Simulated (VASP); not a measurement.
# MgRh (Pm-3m) in VASP: a series of runs

One crystal, MgRh, is run at these levels: PBE, LAK; tasks: single point.

Program: VASP 6.6.1. These are calculated values, not measurements. Logs are shortened: lines on timing, memory, paths and dates and some standing lists are left out, and cuts for length are marked.

### 1 Starting point

The structure is cubic, space group Pm-3m (No. 221). The conventional cell has a = 3.099 Å, b = 3.099 Å, c = 3.099 Å, α = 90.00°, β = 90.00°, γ = 90.00°. Rh (site symmetry m-3m) is surrounded by 8 Mg at 2.68 Å. Mg (site symmetry m-3m) has 8 Rh at 2.68 Å as nearest neighbours.

### 2 Single point, PBE

The input, INCAR:

```
SYSTEM = MgRh
ALGO = Fast
EDIFF = 1E-7
ENCUT = 520
GGA = PE
ISIF = 2
ISMEAR = 0
LASPH = .TRUE.
LCHARG = .FALSE.
LREAL = .FALSE.
LWAVE = .FALSE.
NBANDS = 16
NELM = 100
PREC = Accurate
SIGMA = 0.02
```

The input, KPOINTS:

```
k-points
0
G
  9 9 9
  0 0 0
```

The input, POSCAR:

```
MgRh
1.0
    3.0992000000      0.0000000000      0.0000000000
    0.0000000000      3.0992000000      0.0000000000
    0.0000000000      0.0000000000      3.0992000000
Rh Mg
1 1
Direct
    0.5000000000      0.5000000000      0.5000000000
    0.0000000000      0.0000000000      0.0000000000
```

Potentials or basis: VASP PAW PBE potentials, release 64 (Rh_pv, Mg).

Command:

```bash
$ cat potpaw_PBE.64/Rh_pv/POTCAR potpaw_PBE.64/Mg/POTCAR > POTCAR
$ mpirun -np 1 vasp_std > vasp.out
```

OUTCAR:

```text
SYSTEM = MgRh
   EDIFF = 1E-7
   ENCUT = 520
   GGA = PE
   ISIF = 2
   ISMEAR = 0
   LASPH = .TRUE.
   LREAL = .FALSE.
   NELM = 100
   PREC = Accurate

 ion  position               nearest neighbor table
   1  0.500  0.500  0.500-   2 2.68   2 2.68   2 2.68   2 2.68   2 2.68   2 2.68   2 2.68   2 2.68

   2  0.000  0.000  0.000-   1 2.68   1 2.68   1 2.68   1 2.68   1 2.68   1 2.68   1 2.68   1 2.68

  LATTYP: Found a simple cubic cell.
 ALAT       =     3.0992000000

  Lattice vectors:

 A1 = (   3.0992000000,   0.0000000000,   0.0000000000)
 A2 = (   0.0000000000,   3.0992000000,   0.0000000000)
 A3 = (   0.0000000000,   0.0000000000,   3.0992000000)

Analysis of symmetry for initial positions (statically):
=====================================================================
 Subroutine PRICEL returns:
 Original cell was already a primitive cell.

 Routine SETGRP: Setting up the symmetry group for a
 simple cubic supercell.

 Subroutine GETGRP returns: Found 48 space group operations
 (whereof 48 operations were pure point group operations)
 out of a pool of 48 trial point group operations.

The static configuration has the point symmetry O_h .

Analysis of symmetry for dynamics (positions and initial velocities):
=====================================================================
 Subroutine PRICEL returns:
 Original cell was already a primitive cell.

 Routine SETGRP: Setting up the symmetry group for a
 simple cubic supercell.

 Subroutine GETGRP returns: Found 48 space group operations
 (whereof 48 operations were pure point group operations)
 out of a pool of 48 trial point group operations.

The dynamic configuration has the point symmetry O_h .

 Subroutine INISYM returns: Found 48 space group operations
 (whereof 48 operations are pure point group operations),
 and found     1 'primitive' translations

----------------------------------------------------------------------------------------

                                     Primitive cell

  volume of cell :      29.7679

  direct lattice vectors                    reciprocal lattice vectors
     3.099200000  0.000000000  0.000000000     0.322663913  0.000000000  0.000000000
     0.000000000  3.099200000  0.000000000     0.000000000  0.322663913  0.000000000
     0.000000000  0.000000000  3.099200000     0.000000000  0.000000000  0.322663913

  length of vectors
     3.099200000  3.099200000  3.099200000     0.322663913  0.322663913  0.322663913

[... 77 lines left out ...]
   LASPH  =      T    aspherical Exc in radial PAW
   ENCUT  =  520.0 eV  38.22 Ry    6.18 a.u.   5.76  5.76  5.76*2*pi/ulx,y,z
   NELM   =    100;   NELMIN=  2; NELMDL= -5     # of ELM steps
   EDIFF  = 0.1E-06   stopping-criterion for ELM
   LREAL  =      F    real-space projection
   EDIFFG = 0.1E-05   stopping-criterion for IOM
   NSW    =      0    number of steps for IOM
   IBRION =     -1    ionic relax: 0-MD 1-quasi-New 2-CG
   NFREE  =      0    steps in history (QN), initial steepest desc. (CG)
   ISIF   =      2    stress and relaxation
   ISYM   =      2    0-nonsym 1-usesym 2-fastsym
   POTIM  = 0.5000    time-step for ionic-motion
   TEBEG  =    0.0;   TEEND  =   0.0 temperature during run
   PSTRESS=    0.0 pullay stress
   NELECT =      17.0000    total number of electrons
   NUPDOWN=      -1.0000    fix difference up-down
   EMIN   =  10.00;   EMAX   =-10.00  energy-range for DOS
   EFERMI =   0.00;   METHOD = LEGACY
   ISMEAR =     0;   SIGMA  =   0.02  broadening in eV -4-tet -1-fermi 0-gaus
   EFERMI_NEDOS =   21; number of points for ismear=-14 and -15
   IALGO  =     68    algorithm
   IMIX   =      4    mixing-type and parameters
     AMIX     =   0.40;   BMIX     =  1.00
     AMIX_MAG =   1.60;   BMIX_MAG =  1.00
  volume/ion in A,a.u.               =      14.88       100.44
  Fermi-wavevector in a.u.,A,eV,Ry     =   1.358235  2.566692 25.100054  1.844802
  Thomas-Fermi vector in A             =   2.485085
   LORBIT       =      0    0 simple, 1 ext, 2 COOP (PROOUT), +10 PAW based schemes
   GGA     = PE    functional components
   LHFCALC =     F    Hartree Fock is set to
   AEXX    =    0.0000 exact exchange contribution
   IVDW    =     0    specifies the selected vdW correction
   LEPSILON=     F    determine dielectric tensor
   LRPA    =     F    only Hartree local field effects (RPA)
 non-spin polarized calculation
 RMM-DIIS sequential band-by-band and
 Gauss-broadening in eV      SIGMA  =   0.02
  energy-cutoff  :      520.00
  volume of cell :       29.77
 maximum number of plane-waves:       812
 NGX is ok and might be reduce to    24
   NGX = 11   NGY = 11   NGZ = 11

 number of electron      17.0000011 magnetization

 Free energy of the ion-electron system (eV)
  ---------------------------------------------------
  ext. energy  EPLUGINS =         0.00000000
  ---------------------------------------------------
  free energy    TOTEN  =        -9.65507010 eV

  energy without entropy =       -9.65424814  energy(sigma->0) =       -9.65465912

 E-fermi :   6.6853     XC(G=0): -11.6700

 val. band max:        6.6811079420   @ k =   0.4444   0.2222   0.1111
 cond. band min:       6.7251296377   @ k =   0.4444   0.4444   0.0000
 fundamental gap:      0.0440216958
 Fermi energy:         6.6853040993

 k-point     1 :       0.0000    0.0000    0.0000
  band No.  band energies     occupation
      1     -38.4247      2.00000
      2     -38.4247      2.00000
      3     -38.4247      2.00000
      4      -0.2398      2.00000
      5       3.8564      2.00000
      6       3.8564      2.00000
[... 433 lines left out ...]
      3     -38.4225      2.00000
      4       3.1667      2.00000
      5       4.1536      2.00000
      6       5.1730      2.00000
[... 8 lines left out ...]
     15      21.9974      0.00000
     16      23.9792      0.00000

 [... further k-points ...]
[... 5 lines left out ...]
  --------------------------------------------------------------------------------------
  -------------------------------------------------------------------------------------
  Total        0.4785305      0.4785305      0.4785305      0.0000000      0.0000000      0.0000000
  in kB       25.7555859     25.7555859     25.7555859      0.0000000      0.0000000      0.0000000
  external PRESSURE =      25.7555859 kB  Pullay stress =       0.0000000 kB

 VOLUME and BASIS-vectors are now :
 -----------------------------------------------------------------------------
  energy-cutoff  :      520.00
  volume of cell :       29.77
      direct lattice vectors                 reciprocal lattice vectors
     3.099200000  0.000000000  0.000000000     0.322663913  0.000000000  0.000000000
     0.000000000  3.099200000  0.000000000     0.000000000  0.322663913  0.000000000
     0.000000000  0.000000000  3.099200000     0.000000000  0.000000000  0.322663913

 POSITION                                       TOTAL-FORCE (eV/Angst)
 -----------------------------------------------------------------------------------
      1.54960      1.54960      1.54960         0.000000      0.000000      0.000000
      0.00000      0.00000      0.00000         0.000000      0.000000      0.000000
 -----------------------------------------------------------------------------------
    total drift:                                0.000000     -0.000000     -0.000000

  FREE ENERGIE OF THE ION-ELECTRON SYSTEM (eV)
  ---------------------------------------------------
  free  energy   TOTEN  =        -9.6550700983 eV

  energy  without entropy=       -9.6542481412  energy(sigma->0) =       -9.65465912
```

OSZICAR:

```text
N       E                     dE             d eps       ncg     rms          rms(c)
DAV:   1     0.117300989554E+03    0.11730E+03   -0.10120E+04  1208   0.102E+03
DAV:   2    -0.820881801429E+01   -0.12551E+03   -0.11945E+03  1256   0.292E+02
DAV:   3    -0.989401080255E+01   -0.16852E+01   -0.16820E+01  1376   0.367E+01
DAV:   4    -0.990422844676E+01   -0.10218E-01   -0.10217E-01  1320   0.291E+00
DAV:   5    -0.990439161871E+01   -0.16317E-03   -0.16317E-03  1384   0.370E-01    0.548E+00
RMM:   6    -0.973619694993E+01    0.16819E+00   -0.83267E-01  1146   0.760E+00    0.182E+00
RMM:   7    -0.966523572822E+01    0.70961E-01   -0.97462E-02  1152   0.244E+00    0.121E+00
RMM:   8    -0.965539277876E+01    0.98429E-02   -0.71947E-03  1134   0.669E-01    0.129E-01
RMM:   9    -0.965507511674E+01    0.31766E-03   -0.84364E-04  1251   0.299E-01    0.634E-02
RMM:  10    -0.965507028307E+01    0.48337E-05   -0.88806E-05  1289   0.102E-01    0.728E-03
RMM:  11    -0.965507010431E+01    0.17876E-06   -0.22877E-05  1452   0.491E-02    0.315E-03
RMM:  12    -0.965507056707E+01   -0.46276E-06   -0.53879E-06  1418   0.235E-02    0.332E-03
RMM:  13    -0.965507079335E+01   -0.22629E-06   -0.10622E-06  1285   0.106E-02    0.423E-03
RMM:  14    -0.965507013917E+01    0.65419E-06   -0.26709E-07   972   0.564E-03    0.137E-03
RMM:  15    -0.965507009834E+01    0.40826E-07   -0.54985E-08   717   0.253E-03
   1 F= -.96550701E+01 E0= -.96546591E+01  d E =-.821957E-03
```

Run time: 16 s. Hardware: 1 thread of Intel Xeon Platinum 8488C (Sapphire Rapids), shared host; peak memory 0.13 GiB.

What came out:

| Quantity | Value |
| --- | --- |
| Free energy | -9.6551 eV |
| Pressure | 2.6 GPa |
| Band gap on the k mesh | none (metal or under the smearing width) |

Levels at points of the mesh, in eV from the Fermi level:
```csv
k point,band 5,band 6,band 7,band 8,band 9,band 10,band 11,band 12,band 13,band 14
"(0.00, 0.00, 0.00)",-2.83,-2.83,-0.14,-0.14,-0.14,8.40,8.40,8.40,11.51,11.51
```

### 3 Single point, PBE

The input, run.py:

```python
from ase.calculators.vasp import Vasp
from ase.dft.bandgap import bandgap
from ase.io import read

atoms = read('MgRh.cif')
calc = Vasp(
    directory='calc',
    xc='pbe',
    pp='PBE',
    setups='recommended',
    prec='Accurate',
    encut=520,
    ediff=1e-06,
    ismear=0,
    sigma=0.02,
    lreal=False,
    lasph=True,
    nelm=60,
    algo='Normal',
    isif=2,
    lwave=False,
    lcharg=True,
    lelf=True,
    lvhar=True,
    kpts=[9, 9, 9],
    gamma=True,
)
atoms.calc = calc

print('energy (eV):', atoms.get_potential_energy())
print('free energy (eV):', atoms.get_potential_energy(force_consistent=True))
print('forces (eV/A):')
print(atoms.get_forces())
print('stress (eV/A^3, Voigt):', atoms.get_stress())
print('Fermi level (eV):', calc.get_fermi_level())
gap, top, bottom = bandgap(calc)
print('band gap (eV):', gap, 'from (spin, k, band)', top, 'to', bottom)
```

The input, MgRh.cif:

```cif
data_MgRh
_cell_length_a 3.09920000
_cell_length_b 3.09920000
_cell_length_c 3.09920000
_cell_angle_alpha 90.00000000
_cell_angle_beta 90.00000000
_cell_angle_gamma 90.00000000
_space_group_name_H-M_alt 'P1'
_space_group_name_Hall 'P 1'
_space_group_IT_number 1
loop_
_space_group_symop_operation_xyz
'x,y,z'
loop_
_atom_site_label
_atom_site_type_symbol
_atom_site_symmetry_multiplicity
_atom_site_Wyckoff_symbol
_atom_site_fract_x
_atom_site_fract_y
_atom_site_fract_z
_atom_site_occupancy
Rh1 Rh 1 a 0.5000000000 0.5000000000 0.5000000000 1
Mg1 Mg 1 a 0.0000000000 0.0000000000 0.0000000000 1
```

Potentials or basis: VASP PAW PBE potentials, release 64 (Rh_pv, Mg).

Command:

```bash
$ python run.py
```

It took 12 s on 1 thread of Intel Xeon Platinum 8488C (Sapphire Rapids), shared host; peak memory 0.14 GiB.

It converged, with:

```
Free energy            : -9.6551 eV
Pressure               : 2.5 GPa
Band gap on the k mesh : none (metal or under the smearing width)
```

Levels at points of the mesh, in eV from the Fermi level:
| k point | band 7 | band 8 | band 9 | band 10 | band 11 | band 12 |
| --- | --- | --- | --- | --- | --- | --- |
| (0.00, 0.00, 0.00) | -0.14 | -0.14 | -0.14 | 8.40 | 8.40 | 8.40 |

### 4 Single point, LAK

run.py: that of step 3 with these lines changed.

```diff
@@ -4,6 +4,5 @@
 
-atoms = read('MgRh.cif')
+atoms = read('MgRh.xyz')
 calc = Vasp(
     directory='calc',
-    xc='pbe',
     pp='PBE',
@@ -12,5 +11,5 @@
     encut=520,
-    ediff=1e-06,
+    ediff=1e-07,
     ismear=0,
-    sigma=0.02,
+    sigma=0.1,
     lreal=False,
@@ -21,7 +20,8 @@
     lwave=False,
-    lcharg=True,
-    lelf=True,
-    lvhar=True,
+    lcharg=False,
+    metagga='LAK',
+    lmixtau=True,
     kpts=[9, 9, 9],
     gamma=True,
+    nbands=16,
 )
```

The input, MgRh.xyz:

```xyz
2
Lattice="3.0992000000 0.0000000000 0.0000000000 0.0000000000 3.0992000000 0.0000000000 0.0000000000 0.0000000000 3.0992000000" Properties=species:S:1:pos:R:3 pbc="T T T"
Rh     1.5496000000      1.5496000000      1.5496000000
Mg     0.0000000000      0.0000000000      0.0000000000
```

Potentials or basis: VASP PAW PBE potentials, release 64 (Rh_pv, Mg).

Command:

```bash
$ python run.py
```

The log of the run:

```text
energy (eV): 20.22333589
free energy (eV): 20.22029572
forces (eV/A):
[[0. 0. 0.]
 [0. 0. 0.]]
stress (eV/A^3, Voigt): [-0.01817973 -0.01817973 -0.01817973  0.          0.         -0.        ]
Fermi level (eV): 6.73874771
band gap (eV): 0.0 from (spin, k, band) (None, None, None) to (None, None, None)
```

OUTCAR:

```text
ENCUT = 520.000000
   EDIFF = 1.00e-07
   METAGGA = LAK
   PREC = Accurate
   ISIF = 2
   ISMEAR = 0
   NELM = 60
   LASPH = .TRUE.
   LREAL = .FALSE.

 ion  position               nearest neighbor table
   1  0.500  0.500  0.500-   2 2.68   2 2.68   2 2.68   2 2.68   2 2.68   2 2.68   2 2.68   2 2.68

   2  0.000  0.000  0.000-   1 2.68   1 2.68   1 2.68   1 2.68   1 2.68   1 2.68   1 2.68   1 2.68

  LATTYP: Found a simple cubic cell.
 ALAT       =     3.0992000000

  Lattice vectors:

 A1 = (   3.0992000000,   0.0000000000,   0.0000000000)
 A2 = (   0.0000000000,   3.0992000000,   0.0000000000)
 A3 = (   0.0000000000,   0.0000000000,   3.0992000000)

Analysis of symmetry for initial positions (statically):
=====================================================================
 Subroutine PRICEL returns:
 Original cell was already a primitive cell.

 Routine SETGRP: Setting up the symmetry group for a
 simple cubic supercell.

 Subroutine GETGRP returns: Found 48 space group operations
 (whereof 48 operations were pure point group operations)
 out of a pool of 48 trial point group operations.

The static configuration has the point symmetry O_h .

Analysis of symmetry for dynamics (positions and initial velocities):
[... 156 lines left out ...]
  ---------------------------------------------------
  free energy    TOTEN  =        20.22029572 eV

  energy without entropy =       20.22637606  energy(sigma->0) =       20.22333589

 E-fermi :   6.7387     XC(G=0): -12.6295

 val. band max:        6.7004386586   @ k =   0.4444   0.2222   0.1111
 cond. band min:       6.8190258375   @ k =   0.4444   0.4444   0.0000
 fundamental gap:      0.1185871789
 Fermi energy:         6.7387477083

 k-point     1 :       0.0000    0.0000    0.0000
  band No.  band energies     occupation
      1     -40.0699      2.00000
      2     -40.0699      2.00000
      3     -40.0698      2.00000
      4      -0.5976      2.00000
      5       3.8320      2.00000
      6       3.8321      2.00000
[... 433 lines left out ...]
      3     -40.0670      2.00000
      4       2.9713      2.00000
      5       4.1173      2.00000
      6       5.0414      2.00000
[... 8 lines left out ...]
     15      23.1982      0.00000
     16      25.2639      0.00000

 [... further k-points ...]
[... 5 lines left out ...]
  --------------------------------------------------------------------------------------
  -------------------------------------------------------------------------------------
  Total        0.5411728      0.5411728      0.5411728      0.0000000      0.0000000     -0.0000000
  in kB       29.1271333     29.1271333     29.1271333      0.0000000      0.0000000     -0.0000000
  external PRESSURE =      29.1271333 kB  Pullay stress =       0.0000000 kB

 VOLUME and BASIS-vectors are now :
 -----------------------------------------------------------------------------
  energy-cutoff  :      520.00
  volume of cell :       29.77
      direct lattice vectors                 reciprocal lattice vectors
     3.099200000  0.000000000  0.000000000     0.322663913  0.000000000  0.000000000
     0.000000000  3.099200000  0.000000000     0.000000000  0.322663913  0.000000000
     0.000000000  0.000000000  3.099200000     0.000000000  0.000000000  0.322663913

 POSITION                                       TOTAL-FORCE (eV/Angst)
 -----------------------------------------------------------------------------------
      1.54960      1.54960      1.54960         0.000000      0.000000      0.000000
      0.00000      0.00000      0.00000         0.000000      0.000000      0.000000
 -----------------------------------------------------------------------------------
    total drift:                                0.000000     -0.000000     -0.000000

  FREE ENERGIE OF THE ION-ELECTRON SYSTEM (eV)
  ---------------------------------------------------
  free  energy   TOTEN  =        20.2202957167 eV

  energy  without entropy=       20.2263760571  energy(sigma->0) =       20.22333589
```

INCAR:

```text
ENCUT = 520.000000
SIGMA = 0.100000
EDIFF = 1.00e-07
ALGO = Normal
METAGGA = LAK
PREC = Accurate
ISIF = 2
ISMEAR = 0
NBANDS = 16
NELM = 60
LASPH = .TRUE.
LCHARG = .FALSE.
LWAVE = .FALSE.
LMIXTAU = .TRUE.
LREAL = .FALSE.
```

Run time: 65 s. Hardware: 1 thread of Intel Xeon Platinum 8488C (Sapphire Rapids), shared host; peak memory 0.15 GiB.

Results:

| Item | Value |
| --- | --- |
| Free energy | 20.2203 eV |
| Pressure | 2.9 GPa |
| Band gap on the k mesh | none (metal or under the smearing width) |

Caveat: the PAW data sets were made with another functional, which shifts forces and pressure a little.
